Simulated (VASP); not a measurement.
PNO (database structure), PBE single-point calculation: the unnamed code's output and VASP's

```
CELL_PARAMETERS angstrom
-2.22285 2.38607 3.51222
2.22285 -2.38607 3.51222
2.22285 2.38607 -3.51222
ATOMIC_POSITIONS crystal
P 0.61094 0.86094 0.75000
P 0.88906 0.63906 0.25000
N 0.75000 0.89458 0.14458
N 0.25000 0.60542 0.35542
O 0.87537 0.75000 0.62537
O 0.62463 0.25000 0.87463
```

The unnamed code printed

```
SCF 1 converged in 7 iterations: F = -3415.853184 eV  dr2 = 1.20e-8
  greatest PAW one-centre occupation: 0.866 electrons in one spin orbital (limit 2), on the O atom at site 5 (counted from 0), in its partial waves of l = 0
NSCF: frozen V_eff on 9 k-points
SCF converged after 7 iterations
Free energy (F): -3415.853184 eV
Harris-Foulkes:  -3415.853184 eV  (|F-HF|=4.35e-9)
Internal energy: -3415.853184 eV  (E = F + TS)
E sigma→0 (E₀):  -3415.853184 eV
Fermi energy:    7.173861 eV
--- Per-component energies (eV) ---
  E_band       = -125.853037
  E_kinetic    = 784.300537
  E_local      = -1847.955335  (includes V_loc(G=0)·N_el)
  E_nonlocal   = 249.364481
  E_hartree    = 643.000749
  E_xc         = -395.808887
  E_vxc        = -469.248010  (∫ρ·V_xc dr)
  E_paw        = -1712.235841  (= ΣΔE_a)
  E_vpaw       = -128.318688  (= ΣTr[D̂ρ^β])
  E_aug_tail   = 0.005302  (compensation charges beyond the density's cutoff)
  E_ewald      = -1136.524191
  E_smearing   = -0.000000  (= −TS)
  E_closure    = 0.000000  (closes the sum)
  Σ components = -3415.853184   (vs F -3415.853184, Δ=0.00e0)
--- Forces (eV/Å), atoms counted from 1 ---
  atom   1  P      0.00000000     0.00000000    -0.11624579
  atom   2  P     -0.00000000     0.00000000     0.11624579
  atom   3  N      0.34718666     0.00000000    -0.00000000
  atom   4  N     -0.34718666     0.00000000     0.00000000
  atom   5  O     -0.00000000     0.38689774     0.00000000
  atom   6  O     -0.00000000    -0.38689774    -0.00000000
  max |Σ_I F_I| component: 2.22e-16 eV/Å
--- Stress (GPa, compression-positive) ---
        6.148323      -0.000000      -0.000000
       -0.000000       6.378581      -0.000000
       -0.000000      -0.000000       5.924739
  P = ⅓ Tr σ = 6.1505 GPa (61.505 kbar)
--- Band table (eV; the first three rows and the last of 95) ---
  k-point 0: bands = ["-17.9812", "-15.6663", "-11.8740", "-10.3961", "-9.3849", "-4.7445", "-3.5481", "-3.4766", "-0.5734", "0.1866", "1.2951", "1.4251", "2.4050", "2.7087", "3.3779", "4.0921", "9.8017", "9.9785", "11.6057", "12.9875", "13.0109"]
  k-point 1: bands = ["-17.9061", "-15.7737", "-11.8844", "-10.7489", "-8.8992", "-4.7849", "-3.6214", "-3.2954", "-0.6224", "0.2161", "1.2154", "1.2754", "2.4898", "2.6453", "3.3378", "4.0606", "10.0049", "10.3242", "11.3689", "12.8823", "12.9571"]
  k-point 2: bands = ["-17.6885", "-16.0670", "-11.9110", "-11.2152", "-8.0469", "-5.0129", "-3.5071", "-3.0511", "-0.7367", "0.2412", "0.7621", "1.1747", "2.4047", "2.7394", "3.3569", "4.0132", "10.2787", "10.7545", "11.5849", "12.8148", "13.0561"]
  k-point 94: bands = ["-17.6362", "-15.7269", "-13.5436", "-10.5675", "-6.0241", "-5.4481", "-4.2282", "-2.3537", "-0.6147", "0.0371", "0.2093", "1.2682", "1.6911", "2.0720", "2.5940", "4.5470", "11.1735", "11.6631", "12.4825", "12.7047", "13.3806"]
```

Each program uses its own PAW datasets. VASP's cell holds 32 valence electrons and the unnamed code's 32. The unnamed code's stress includes a Pulay correction; VASP's doesn't.

Problem. What does VASP give for the same cell and level of theory?

Solution. gap between bands v and c 5.24 eV; least direct gap 5.69 eV; pressure 5.0 GPa; largest force 0.28 eV/Å.

From OUTCAR

```
k-points           NKPTS =     95   k-points in BZ     NKDIM =     95   number of bands    NBANDS=     25

   NELECT =      32.0000    total number of electrons

   dimension x,y,z NGX =    36 NGY =   36 NGZ =   36
   dimension x,y,z NGXF=    72 NGYF=   72 NGZF=   72

  energy-cutoff  :      520.00
  volume of cell :       74.51
      direct lattice vectors                 reciprocal lattice vectors
    -2.222846373  2.386071246  3.512219744     0.000000000  0.209549485  0.142360113
     2.222846373 -2.386071246  3.512219744     0.224936823  0.000000000  0.142360113
     2.222846373  2.386071246 -3.512219744     0.224936823  0.209549485  0.000000000

 k-points in reciprocal lattice and weights: KPOINTS created by Atomic Simulation Env
   0.00000000  0.00000000  0.00000000       0.002
   0.12500000  0.00000000  0.00000000       0.008
   0.25000000  0.00000000  0.00000000       0.008
   0.37500000  0.00000000 -0.00000000       0.008
   0.50000000  0.00000000  0.00000000       0.004
   0.00000000  0.12500000 -0.00000000       0.008
   0.12500000  0.12500000  0.00000000       0.016
   0.25000000  0.12500000  0.00000000       0.016
   ...

 E-fermi :   3.1689

 k-point     1 :       0.0000    0.0000    0.0000
  band No.  band energies     occupation
      1     -19.7674      2.00000
      2     -17.4406      2.00000
      3     -13.6319      2.00000
      4     -12.1440      2.00000
      5     -11.1640      2.00000
      6      -6.5194      2.00000
      7      -5.2946      2.00000
      8      -5.2400      2.00000
      9      -2.3008      2.00000
     10      -1.5635      2.00000
     11      -0.4552      2.00000
     12      -0.3152      2.00000
     13       0.6782      2.00000
     14       0.9646      2.00000
     15       1.6420      2.00000
     16       2.3551      2.00000
     17       8.0441      0.00000
     18       8.2127      0.00000
     19       9.8345      0.00000
     20      11.2366      0.00000
     21      11.2570      0.00000
     22      12.2370      0.00000
     23      14.2548      0.00000
     24      14.4065      0.00000
     25      14.7376      0.00000

 k-point     2 :       0.1250    0.0000    0.0000
  band No.  band energies     occupation
      1     -19.7414      2.00000
      2     -17.4458      2.00000
      3     -13.7130      2.00000
      4     -12.4882      2.00000
      5     -10.6873      2.00000
      6      -6.4889      2.00000
      7      -5.3159      2.00000
      8      -5.2040      2.00000
      9      -2.2726      2.00000
     10      -1.5866      2.00000
     11      -0.5557      2.00000
     12      -0.3799      2.00000
     13       0.7258      2.00000
     14       0.8882      2.00000
     15       1.5968      2.00000
     16       2.3543      2.00000
     17       8.1975      0.00000
     18       8.4489      0.00000
     19       9.5483      0.00000
     20      11.1523      0.00000
     21      11.3788      0.00000
     22      12.1561      0.00000
     23      14.2544      0.00000
     24      14.5760      0.00000
     25      14.7299      0.00000

 k-point     3 :       0.2500    0.0000    0.0000
  band No.  band energies     occupation
      1     -19.6762      2.00000
      2     -17.4588      2.00000
      3     -13.9484      2.00000
      4     -12.8604      2.00000
      5      -9.9416      2.00000
      6      -6.4110      2.00000
      7      -5.3839      2.00000
      8      -5.0958      2.00000
      9      -2.1974      2.00000
     10      -1.7009      2.00000
     11      -0.9619      2.00000
     12      -0.3083      2.00000
     13       0.7502      2.00000
     14       0.7801      2.00000
     15       1.5178      2.00000
     16       2.3192      2.00000
     17       8.4697      0.00000
     18       8.9153      0.00000
     19       9.3884      0.00000
     20      10.8425      0.00000
     21      11.4670      0.00000
     22      12.1801      0.00000
     23      14.1008      0.00000
     24      14.2446      0.00000
     25      14.6108      0.00000

 k-point     4 :       0.3750    0.0000   -0.0000
  band No.  band energies     occupation
      1     -19.6073      2.00000
      2     -17.4730      2.00000
      3     -14.2125      2.00000
      4     -13.0352      2.00000
      5      -9.3409      2.00000
      6      -6.3282      2.00000
      7      -5.4356      2.00000
      8      -4.9940      2.00000
      9      -2.1207      2.00000
     10      -1.9764      2.00000
     11      -1.2286      2.00000
     12      -0.1568      2.00000
     13       0.5538      2.00000
     14       0.7410      2.00000
     15       1.5835      2.00000
     16       2.2036      2.00000
     17       8.4730      0.00000
     18       9.2483      0.00000
     19       9.9832      0.00000
     20      10.5303      0.00000
     21      11.3647      0.00000
     22      12.3875      0.00000
     23      13.6013      0.00000
     24      13.7270      0.00000
     25      14.6164      0.00000

 ...

  Total        2.3841992      2.3078011      2.3074467      0.0000000      0.0000000      0.0000000
  in kB       51.2647195     49.6220196     49.6143983      0.0000000      0.0000000      0.0000000
  external PRESSURE =      50.1670458 kB  Pullay stress =       0.0000000 kB

 POSITION                                       TOTAL-FORCE (eV/Angst)
 -----------------------------------------------------------------------------------
      2.22285      1.19304      2.53540         0.000000      0.000000     -0.170216
     -0.00000      1.19304      4.48904        -0.000000      0.000000      0.170216
      0.64276      0.00000      5.26833         0.232077      0.000000      0.000000
      1.58009     -0.00000      1.75611        -0.232077      0.000000      0.000000
      1.11142      1.79134      3.51222        -0.000000      0.281671      0.000000
      1.11142      2.98080      0.00000         0.000000     -0.281671     -0.000000
 -----------------------------------------------------------------------------------
    total drift:                               -0.000000      0.000001      0.000001

  FREE ENERGIE OF THE ION-ELECTRON SYSTEM (eV)
  ---------------------------------------------------
  free  energy   TOTEN  =       -44.1442995961 eV

  energy  without entropy=      -44.1442995961  energy(sigma->0) =      -44.14429960
```

Timing: the PBE single point behind this (6 atoms in its input) took 2.2 min (wall time) on one MPI rank of Intel Xeon Platinum 8488C. The command was `mpirun -np 1 vasp_std`. The host was shared, so the time is rough.
